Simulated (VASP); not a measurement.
# Ba (Im-3m) in VASP: single point with PBE

Aim: the single point of Ba with PBE.

All numbers are computed with VASP 6.6.1; they aren't measurements. Logs are shortened: lines on timing, memory, paths and dates and some standing lists are left out, and cuts for length are marked.

**1. The structure**

The structure is cubic, space group Im-3m (No. 229). Conventional cell: a = 4.911 Å, b = 4.911 Å, c = 4.911 Å, α = 90.00°, β = 90.00°, γ = 90.00°. Ba (site symmetry m-3m) is surrounded by 8 Ba at 4.25 Å.

**2. Single point, PBE**

INCAR

```
ALGO     = Normal         # electronic algorithm
EDIFF    = 1E-6           # SCF threshold, eV
ENCUT    = 520            # plane-wave cutoff, eV
GGA      = PE             # functional
ISIF     = 2              # what is computed and relaxed
ISMEAR   = -1             # smearing method
LASPH    = T              # aspherical terms in the spheres
LCHARG   = T              # write CHGCAR
LELF     = T              # ELF
LREAL    = F              # projectors in reciprocal space
LVHAR    = T            
LWAVE    = F              # write WAVECAR
NBANDS   = 11             # bands
NELM     = 60             # most SCF steps
PREC     = Accurate       # precision mode
SIGMA    = 0.05           # smearing width, eV
```

KPOINTS

```
k-points
0
Gamma
  9 9 9
```

POSCAR

```
Ba
1.0
   -2.4553325815      2.4553325815      2.4553325815
    2.4553325815     -2.4553325815      2.4553325815
    2.4553325815      2.4553325815     -2.4553325815
Ba
1
Direct
    0.0000000000      0.0000000000      0.0000000000
```

Potentials or basis: VASP PAW PBE potentials, release 64 (Ba_sv).

Run with:

```console
cat potpaw_PBE.64/Ba_sv/POTCAR > POTCAR
mpirun -np 1 vasp_std > vasp.out
```

OUTCAR:

```text
EDIFF = 1E-6
   ENCUT = 520
   GGA = PE
   ISIF = 2
   ISMEAR = -1
   LASPH = T
   LREAL = F
   NELM = 60
   PREC = Accurate

 ion  position               nearest neighbor table
   1  0.000  0.000  0.000-

  LATTYP: Found a body centered cubic cell.
 ALAT       =     4.9106651630

  Lattice vectors:

 A1 = (  -2.4553325815,   2.4553325815,   2.4553325815)
 A2 = (   2.4553325815,  -2.4553325815,   2.4553325815)
 A3 = (   2.4553325815,   2.4553325815,  -2.4553325815)

Analysis of symmetry for initial positions (statically):
=====================================================================
 Subroutine PRICEL returns:
 Original cell was already a primitive cell.

 Routine SETGRP: Setting up the symmetry group for a
 body centered cubic supercell.

 Subroutine GETGRP returns: Found 48 space group operations
 (whereof 48 operations were pure point group operations)
 out of a pool of 48 trial point group operations.

The static configuration has the point symmetry O_h .

Analysis of symmetry for dynamics (positions and initial velocities):
=====================================================================
 Subroutine PRICEL returns:
 Original cell was already a primitive cell.

 Routine SETGRP: Setting up the symmetry group for a
 body centered cubic supercell.

 Subroutine GETGRP returns: Found 48 space group operations
 (whereof 48 operations were pure point group operations)
 out of a pool of 48 trial point group operations.

The dynamic configuration has the point symmetry O_h .

 Subroutine INISYM returns: Found 48 space group operations
 (whereof 48 operations are pure point group operations),
 and found     1 'primitive' translations

----------------------------------------------------------------------------------------

                                     Primitive cell

  volume of cell :      59.2094

  direct lattice vectors                    reciprocal lattice vectors
    -2.455332581  2.455332581  2.455332581     0.000000000  0.203638401  0.203638401
     2.455332581 -2.455332581  2.455332581     0.203638401  0.000000000  0.203638401
     2.455332581  2.455332581 -2.455332581     0.203638401  0.203638401  0.000000000

  length of vectors
     4.252760781  4.252760781  4.252760781     0.287988188  0.287988188  0.287988188

  position of ions in fractional coordinates (direct lattice)
     0.000000000  0.000000000  0.000000000

  ion indices of the primitive-cell ions
   primitive index   ion index
                 1           1

----------------------------------------------------------------------------------------

 KPOINTS: k-points

Automatic generation of k-mesh.
 Grid dimensions read from file:
 generate k-points for:    9    9    9

 Generating k-lattice:

  Cartesian coordinates                     Fractional coordinates (reciprocal lattice)
     0.000000000  0.022626489  0.022626489     0.111111111  0.000000000  0.000000000
     0.022626489  0.000000000  0.022626489     0.000000000  0.111111111  0.000000000
     0.022626489  0.022626489  0.000000000     0.000000000  0.000000000  0.111111111

  Length of vectors
     0.031998688  0.031998688  0.031998688

  Shift w.r.t. Gamma in fractional coordinates (k-lattice)
     0.000000000  0.000000000  0.000000000

 Subroutine IBZKPT returns following result:
 ===========================================

 Found     35 irreducible k-points:

 Following reciprocal coordinates:
            Coordinates               Weight
  0.000000  0.000000  0.000000      1.000000
  0.111111  0.000000  0.000000     12.000000
  0.222222  0.000000  0.000000     12.000000
  0.333333  0.000000  0.000000     12.000000
  0.444444  0.000000  0.000000     12.000000
  0.111111  0.111111  0.000000     24.000000
[... 16 lines left out ...]
 -0.333333  0.444444  0.111111     48.000000
 -0.444444 -0.444444  0.111111     24.000000
 [... further k-points ...]
   k-points           NKPTS =     35   k-points in BZ     NKDIM =     35   number of bands    NBANDS=     11
   number of dos      NEDOS =    301   number of ions     NIONS =      1
   total plane-waves  NPLWV =  32768
   dimension x,y,z NGX =    32 NGY =   32 NGZ =   32
   dimension x,y,z NGXF=    64 NGYF=   64 NGZF=   64
   ions per type =               1
   NGX,Y,Z   is equivalent  to a cutoff of  12.51, 12.51, 12.51 a.u.
   NGXF,Y,Z  is equivalent  to a cutoff of  25.02, 25.02, 25.02 a.u.
 SYSTEM =  unknown system
   PREC   = accura    normal or accurate (medium, high low for compatibility)
   ISTART =      0    job   : 0-new  1-cont  2-samecut
   ICHARG =      2    charge: 1-file 2-atom 10-const
   ISPIN  =      1    spin polarized calculation?
   LNONCOLLINEAR =      F non collinear calculations
   LSORBIT =      F    spin-orbit coupling
   LASPH  =      T    aspherical Exc in radial PAW
   ENCUT  =  520.0 eV  38.22 Ry    6.18 a.u.   7.91  7.91  7.91*2*pi/ulx,y,z
   NELM   =     60;   NELMIN=  2; NELMDL= -5     # of ELM steps
   EDIFF  = 0.1E-05   stopping-criterion for ELM
   LREAL  =      F    real-space projection
   EDIFFG = 0.1E-04   stopping-criterion for IOM
   NSW    =      0    number of steps for IOM
   IBRION =     -1    ionic relax: 0-MD 1-quasi-New 2-CG
   NFREE  =      0    steps in history (QN), initial steepest desc. (CG)
   ISIF   =      2    stress and relaxation
   ISYM   =      2    0-nonsym 1-usesym 2-fastsym
   POTIM  = 0.5000    time-step for ionic-motion
   TEBEG  =    0.0;   TEEND  =   0.0 temperature during run
   PSTRESS=    0.0 pullay stress
   NELECT =      10.0000    total number of electrons
   NUPDOWN=      -1.0000    fix difference up-down
   EMIN   =  10.00;   EMAX   =-10.00  energy-range for DOS
   EFERMI =   0.00;   METHOD = LEGACY
   ISMEAR =    -1;   SIGMA  =   0.05  broadening in eV -4-tet -1-fermi 0-gaus
   EFERMI_NEDOS =   21; number of points for ismear=-14 and -15
   IALGO  =     38    algorithm
   IMIX   =      4    mixing-type and parameters
     AMIX     =   0.40;   BMIX     =  1.00
     AMIX_MAG =   1.60;   BMIX_MAG =  1.00
  volume/ion in A,a.u.               =      59.21       399.57
  Fermi-wavevector in a.u.,A,eV,Ry     =   0.904922  1.710055 11.141592  0.818884
  Thomas-Fermi vector in A             =   2.028427
   LORBIT       =      0    0 simple, 1 ext, 2 COOP (PROOUT), +10 PAW based schemes
   GGA     = PE    functional components
   LHFCALC =     F    Hartree Fock is set to
   AEXX    =    0.0000 exact exchange contribution
   IVDW    =     0    specifies the selected vdW correction
   LEPSILON=     F    determine dielectric tensor
   LRPA    =     F    only Hartree local field effects (RPA)
 non-spin polarized calculation
  energy-cutoff  :      520.00
  volume of cell :       59.21
 maximum number of plane-waves:      1616
   NGX = 15   NGY = 15   NGZ = 15

 number of electron      10.0000000 magnetization

 Free energy of the ion-electron system (eV)
  ---------------------------------------------------
  ext. energy  EPLUGINS =         0.00000000
  ---------------------------------------------------
  free energy    TOTEN  =        -1.90271123 eV

  energy without entropy =       -1.89170856  energy(sigma->0) =       -1.89720990

 E-fermi :   1.8733     XC(G=0):  -7.6095

 val. band max:        1.8373662089   @ k =  -0.3333   0.3333   0.3333
 cond. band min:       1.9158809119   @ k =  -0.4444  -0.4444   0.2222
 fundamental gap:      0.0785147030
 Fermi energy:         1.8732995403

 k-point     1 :       0.0000    0.0000    0.0000
  band No.  band energies     occupation
      1     -26.9259      2.00000
      2     -11.8361      2.00000
      3     -11.8361      2.00000
      4     -11.8361      2.00000
      5      -0.9202      2.00000
      6       3.7579      0.00000
      7       3.7579      0.00000
      8       3.7579      0.00000
      9       5.2427      0.00000
     10       5.2427      0.00000
     11       8.9747      0.00000

 k-point     2 :       0.1111    0.0000    0.0000
  band No.  band energies     occupation
      1     -26.9193      2.00000
      2     -11.9070      2.00000
      3     -11.8576      2.00000
      4     -11.8367      2.00000
      5      -0.6744      2.00000
      6       3.5611      0.00000
      7       3.6353      0.00000
      8       4.0109      0.00000
      9       4.9668      0.00000
     10       5.2276      0.00000
     11       9.2483      0.00000

 k-point     3 :       0.2222    0.0000    0.0000
  band No.  band energies     occupation
      1     -26.9025      2.00000
      2     -12.0796      2.00000
      3     -11.9111      2.00000
      4     -11.8381      2.00000
      5      -0.0378      2.00000
      6       3.1500      0.00000
      7       3.1759      0.00000
      8       4.7461      0.00000
      9       4.9331      0.00000
     10       5.2671      0.00000
     11       9.5102      0.00000

 k-point     4 :       0.3333    0.0000    0.0000
  band No.  band energies     occupation
      1     -26.8833      2.00000
      2     -12.2650      2.00000
      3     -11.9707      2.00000
      4     -11.8397      2.00000
      5       0.6399      2.00000
      6       2.7764      0.00000
      7       2.9063      0.00000
      8       5.1930      0.00000
      9       5.4711      0.00000
     10       5.8817      0.00000
     11       8.6876      0.00000
[... 239 lines left out ...]
 k-point    22 :      -0.4444    0.4444    0.1111
  band No.  band energies     occupation
      1     -26.8658      2.00000
      2     -12.3617      2.00000
      3     -12.0339      2.00000
      4     -11.8884      2.00000
      5       1.1263      2.00000
      6       2.8151      0.00000
      7       2.8531      0.00000
      8       4.5701      0.00000
      9       6.0411      0.00000
     10       7.0522      0.00000
     11       8.6051      0.00000

 k-point    23 :      -0.3333    0.4444    0.1111
  band No.  band energies     occupation
      1     -26.8648      2.00000
      2     -12.2970      2.00000
      3     -12.0717      2.00000
      4     -11.9258      2.00000
      5       1.3738      1.99991
      6       2.3816      0.00008
      7       3.0669      0.00000
      8       4.4694      0.00000
      9       5.6787      0.00000
     10       6.7355      0.00000
     11       8.7165      0.00000

 k-point    24 :      -0.4444   -0.4444    0.1111
  band No.  band energies     occupation
      1     -26.8589      2.00000
      2     -12.3381      2.00000
      3     -12.1003      2.00000
      4     -11.9255      2.00000
      5       1.4846      1.99916
      6       2.5590      0.00000
      7       2.8308      0.00000
      8       4.4436      0.00000
      9       6.0902      0.00000
     10       7.6511      0.00000
     11       8.1028      0.00000

 [... further k-points ...]

------------------------ aborting loop because EDIFF is reached ----------------------------------------

  FORCE on cell =-STRESS in cart. coord.  units (eV):
  Direction    XX          YY          ZZ          XY          YZ          ZX
  --------------------------------------------------------------------------------------
  -------------------------------------------------------------------------------------
  Total        0.2686181      0.2686181      0.2686181      0.0000000      0.0000000      0.0000000
  in kB        7.2686684      7.2686684      7.2686684      0.0000000      0.0000000      0.0000000
  external PRESSURE =       7.2686684 kB  Pullay stress =       0.0000000 kB

 VOLUME and BASIS-vectors are now :
 -----------------------------------------------------------------------------
  energy-cutoff  :      520.00
  volume of cell :       59.21
      direct lattice vectors                 reciprocal lattice vectors
    -2.455332581  2.455332581  2.455332581     0.000000000  0.203638401  0.203638401
     2.455332581 -2.455332581  2.455332581     0.203638401  0.000000000  0.203638401
     2.455332581  2.455332581 -2.455332581     0.203638401  0.203638401  0.000000000

 POSITION                                       TOTAL-FORCE (eV/Angst)
 -----------------------------------------------------------------------------------
      0.00000      0.00000      0.00000        -0.000000     -0.000000      0.000000
 -----------------------------------------------------------------------------------
    total drift:                               -0.000000      0.000000     -0.000000

  FREE ENERGIE OF THE ION-ELECTRON SYSTEM (eV)
  ---------------------------------------------------
  free  energy   TOTEN  =        -1.9027112280 eV

  energy  without entropy=       -1.8917085645  energy(sigma->0) =       -1.89720990
```

Run time: 9.9 s. Hardware: 1 thread of AMD EPYC 9R45 (Zen 5), shared host; peak memory 0.15 GiB.

Results:

```
Free energy            : -1.9027 eV
Pressure               : 0.7 GPa
Band gap on the k mesh : none (metal or under the smearing width)
```
